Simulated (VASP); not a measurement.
# NaHg3 (Pm-3m) in VASP: notebook

Runs on NaHg3. Level: PBEsol+D3(BJ). Tasks: single point.

All numbers are computed with VASP 6.6.1; they aren't measurements. Logs are shortened: lines on timing, memory, paths and dates and some standing lists are left out, and cuts for length are marked.

## Step 1: The cell of the first run

The structure is cubic, space group Pm-3m (No. 221). Conventional cell: a = 4.480 Å, b = 4.480 Å, c = 4.480 Å, α = 90.00°, β = 90.00°, γ = 90.00°. Na (site symmetry m-3m) has 12 Hg at 3.17 Å within 4.2 Å. Within 4.2 Å of Hg (site symmetry 4/mmm) lie 4 Na at 3.17 Å and 8 Hg at 3.17 Å.

## Step 2: Single point, PBEsol+D3(BJ)

INCAR reads:

```
SYSTEM = NaHg3
ALGO = Normal
EDIFF = 1E-6
ENCUT = 500
GGA = PS
GGA_COMPAT = .FALSE.
ISIF = 2
ISMEAR = -1
IVDW = 12
LASPH = .TRUE.
LCHARG = .FALSE.
LREAL = .FALSE.
LWAVE = .FALSE.
NBANDS = 30
NELM = 120
PREC = Accurate
SIGMA = 0.1
```

KPOINTS reads:

```
k-points
0
G
  5 5 5
  0 0 0
```

POSCAR reads:

```
NaHg3
1.0
    4.4804780374      0.0000000000      0.0000000000
    0.0000000000      4.4804780374      0.0000000000
    0.0000000000      0.0000000000      4.4804780374
Na Hg
1 3
Direct
    0.0000000000      0.0000000000      0.0000000000
    0.0000000000      0.5000000000      0.5000000000
    0.5000000000      0.0000000000      0.5000000000
    0.5000000000      0.5000000000      0.0000000000
```

Potentials or basis: VASP PAW PBE potentials, release 64 (Na_pv, Hg).

The run is started by

```sh
> cat potpaw_PBE.64/Na_pv/POTCAR potpaw_PBE.64/Hg/POTCAR > POTCAR
> mpirun -np 1 vasp_std > vasp.out
```

OUTCAR:

```text
SYSTEM = NaHg3
   EDIFF = 1E-6
   ENCUT = 500
   GGA = PS
   ISIF = 2
   ISMEAR = -1
   IVDW = 12
   LASPH = .TRUE.
   LREAL = .FALSE.
   NELM = 120
   PREC = Accurate
 IVDW          = 12

 ion  position               nearest neighbor table
   1  0.000  0.000  0.000-   2 3.17   3 3.17   4 3.17   2 3.17   3 3.17   2 3.17   4 3.17   2 3.17
                             3 3.17   4 3.17   3 3.17   4 3.17
   2  0.000  0.500  0.500-   1 3.17   3 3.17   4 3.17   1 3.17   4 3.17   1 3.17   3 3.17   1 3.17
                             3 3.17   4 3.17   4 3.17   3 3.17
   3  0.500  0.000  0.500-   1 3.17   2 3.17   4 3.17   1 3.17   4 3.17   2 3.17   4 3.17   4 3.17
                             1 3.17   2 3.17   1 3.17   2 3.17
   4  0.500  0.500  0.000-   1 3.17   2 3.17   3 3.17   2 3.17   3 3.17   1 3.17   3 3.17   3 3.17
                             1 3.17   2 3.17   2 3.17   1 3.17

  LATTYP: Found a simple cubic cell.
 ALAT       =     4.4804780374

  Lattice vectors:

 A1 = (   4.4804780374,   0.0000000000,   0.0000000000)
 A2 = (   0.0000000000,   4.4804780374,   0.0000000000)
 A3 = (   0.0000000000,   0.0000000000,   4.4804780374)

Analysis of symmetry for initial positions (statically):
=====================================================================
 Subroutine PRICEL returns:
 Original cell was already a primitive cell.

 Routine SETGRP: Setting up the symmetry group for a
 simple cubic supercell.

 Subroutine GETGRP returns: Found 48 space group operations
 (whereof 48 operations were pure point group operations)
 out of a pool of 48 trial point group operations.

The static configuration has the point symmetry O_h .

Analysis of symmetry for dynamics (positions and initial velocities):
=====================================================================
 Subroutine PRICEL returns:
 Original cell was already a primitive cell.

 Routine SETGRP: Setting up the symmetry group for a
 simple cubic supercell.

 Subroutine GETGRP returns: Found 48 space group operations
 (whereof 48 operations were pure point group operations)
 out of a pool of 48 trial point group operations.

The dynamic configuration has the point symmetry O_h .

 Subroutine INISYM returns: Found 48 space group operations
 (whereof 48 operations are pure point group operations),
 and found     1 'primitive' translations

----------------------------------------------------------------------------------------

                                     Primitive cell

  volume of cell :      89.9442
[... 78 lines left out ...]
   EDIFF  = 0.1E-05   stopping-criterion for ELM
   LREAL  =      F    real-space projection
   EDIFFG = 0.1E-04   stopping-criterion for IOM
   NSW    =      0    number of steps for IOM
   IBRION =     -1    ionic relax: 0-MD 1-quasi-New 2-CG
   NFREE  =      0    steps in history (QN), initial steepest desc. (CG)
   ISIF   =      2    stress and relaxation
   ISYM   =      2    0-nonsym 1-usesym 2-fastsym
   POTIM  = 0.5000    time-step for ionic-motion
   TEBEG  =    0.0;   TEEND  =   0.0 temperature during run
   PSTRESS=    0.0 pullay stress
   NELECT =      43.0000    total number of electrons
   NUPDOWN=      -1.0000    fix difference up-down
   EMIN   =  10.00;   EMAX   =-10.00  energy-range for DOS
   EFERMI =   0.00;   METHOD = LEGACY
   ISMEAR =    -1;   SIGMA  =   0.10  broadening in eV -4-tet -1-fermi 0-gaus
   EFERMI_NEDOS =   21; number of points for ismear=-14 and -15
   IALGO  =     38    algorithm
   IMIX   =      4    mixing-type and parameters
     AMIX     =   0.40;   BMIX     =  1.00
     AMIX_MAG =   1.60;   BMIX_MAG =  1.00
  volume/ion in A,a.u.               =      22.49       151.74
  Fermi-wavevector in a.u.,A,eV,Ry     =   1.280088  2.419016 22.294865  1.638626
  Thomas-Fermi vector in A             =   2.412536
   LORBIT       =      0    0 simple, 1 ext, 2 COOP (PROOUT), +10 PAW based schemes
   GGA     = PS    functional components
   LHFCALC =     F    Hartree Fock is set to
   AEXX    =    0.0000 exact exchange contribution
   IVDW    =    12    specifies the selected vdW correction
   LEPSILON=     F    determine dielectric tensor
   LRPA    =     F    only Hartree local field effects (RPA)
 non-spin polarized calculation
  energy-cutoff  :      500.00
  volume of cell :       89.94
 maximum number of plane-waves:      2305
 NGX is ok and might be reduce to    36
   NGX = 17   NGY = 17   NGZ = 17

 number of electron      42.9999981 magnetization

 Free energy of the ion-electron system (eV)
  ---------------------------------------------------
  ext. energy  EPLUGINS =         0.00000000
  ---------------------------------------------------
  free energy    TOTEN  =        -3.92545027 eV

  energy without entropy =       -3.88525000  energy(sigma->0) =       -3.90535013

 E-fermi :   2.7424     XC(G=0): -10.4973

 val. band max:        2.4293851375   @ k =   0.4000   0.4000   0.4000
 cond. band min:       2.7723732773   @ k =   0.0000   0.0000   0.0000
 fundamental gap:      0.3429881398
 Fermi energy:         2.7424423866

 k-point     1 :       0.0000    0.0000    0.0000
  band No.  band energies     occupation
      1     -21.3096      2.00000
      2     -21.3096      2.00000
      3     -21.3096      2.00000
      4      -6.2427      2.00000
      5      -5.2966      2.00000
      6      -5.2966      2.00000
[... 319 lines left out ...]
     29      14.6632      0.00000
     30      14.7980      0.00000

------------------------ aborting loop because EDIFF is reached ----------------------------------------

 Edisp (eV)   -1.52546

 E8    (eV) :    -1.0445

  FORCE on cell =-STRESS in cart. coord.  units (eV):
  Direction    XX          YY          ZZ          XY          YZ          ZX
  --------------------------------------------------------------------------------------
  -------------------------------------------------------------------------------------
  Total      -1.27792    -1.27792    -1.27792    -0.00000     0.00000    -0.00000
  in kB     -22.76360   -22.76360   -22.76360    -0.00000     0.00000    -0.00000
  external pressure =      -22.76 kB  Pullay stress =        0.00 kB

 VOLUME and BASIS-vectors are now :
 -----------------------------------------------------------------------------
  energy-cutoff  :      500.00
  volume of cell :       89.94
      direct lattice vectors                 reciprocal lattice vectors
     4.480478037  0.000000000  0.000000000     0.223190470  0.000000000  0.000000000
     0.000000000  4.480478037  0.000000000     0.000000000  0.223190470  0.000000000
     0.000000000  0.000000000  4.480478037     0.000000000  0.000000000  0.223190470

 POSITION                                       TOTAL-FORCE (eV/Angst)
 -----------------------------------------------------------------------------------
      0.00000      0.00000      0.00000         0.000000      0.000000      0.000000
      0.00000      2.24024      2.24024         0.000000      0.000000      0.000000
      2.24024      0.00000      2.24024         0.000000      0.000000      0.000000
      2.24024      2.24024      0.00000         0.000000      0.000000      0.000000
 -----------------------------------------------------------------------------------
    total drift:                                0.000000      0.000000      0.000000

  FREE ENERGIE OF THE ION-ELECTRON SYSTEM (eV)
  ---------------------------------------------------
  free  energy   TOTEN  =        -5.4509143947 eV

  energy  without entropy=       -5.4107141196  energy(sigma->0) =       -5.43081426
```

OSZICAR:

```text
N       E                     dE             d eps       ncg     rms          rms(c)
DAV:   1     0.388974268477E+03    0.38897E+03   -0.20693E+04   616   0.145E+03
DAV:   2     0.128505957293E+02   -0.37612E+03   -0.35777E+03   606   0.408E+02
DAV:   3    -0.409119810808E+01   -0.16942E+02   -0.16773E+02   678   0.945E+01
DAV:   4    -0.425490284773E+01   -0.16370E+00   -0.16362E+00   648   0.883E+00
DAV:   5    -0.425637395871E+01   -0.14711E-02   -0.14710E-02   678   0.801E-01    0.542E+00
DAV:   6    -0.395376205214E+01    0.30261E+00   -0.74713E-01   672   0.702E+00    0.437E+00
DAV:   7    -0.392971320243E+01    0.24049E-01   -0.72769E-02   642   0.167E+00    0.248E+00
DAV:   8    -0.392546965278E+01    0.42435E-02   -0.85721E-03   662   0.803E-01    0.181E-01
DAV:   9    -0.392543252127E+01    0.37132E-04   -0.56799E-04   666   0.201E-01    0.582E-02
DAV:  10    -0.392545133164E+01   -0.18810E-04   -0.51253E-05   654   0.627E-02    0.777E-03
DAV:  11    -0.392545016112E+01    0.11705E-05   -0.37817E-06   678   0.173E-02    0.325E-03
DAV:  12    -0.392545027175E+01   -0.11063E-06   -0.29798E-07   366   0.448E-03
   1 F= -.54509144E+01 E0= -.54308143E+01  d E =-.402003E-01
```

stdout:

```text
POSCAR found type information on POSCAR NaHg
 POSCAR found :  2 types and       4 ions
 scaLAPACK will be used
 -----------------------------------------------------------------------------
|                                                                             |
|                                                                             |
|     You enforced a specific xc type in the INCAR file but a different       |
|     I HOPE YOU KNOW WHAT YOU ARE DOING!                                     |
|                                                                             |
 -----------------------------------------------------------------------------

 LDA part: xc-table for (Slater+PW92), standard interpolation
 POSCAR, INCAR and KPOINTS ok, starting setup
 FFT: planning ... GRIDC
 FFT: planning ... GRID_SOFT
 FFT: planning ... GRID
 WAVECAR not read
 entering main loop
```

Wall time 24 s (1 thread of Intel Xeon (Emerald Rapids), shared host); peak memory 0.21 GiB.

What came out:

```yaml
Free_energy: -5.4509 eV
Pressure: -2.3 GPa
Band_gap_on_the_k_mesh: zero (an odd number of electrons rules out a gap without spin polarisation)
Dispersion_energy_per_atom: -0.381 eV
```

Caveat: three body term missing; the PAW data sets were made with another functional, which shifts forces and pressure a little; spin-orbit coupling is left out, which moves the levels of the heavy elements.

(Continued in part 2 of 2.)

The gap in the log of VASP goes by the Fermi energy; the results here count the filled bands.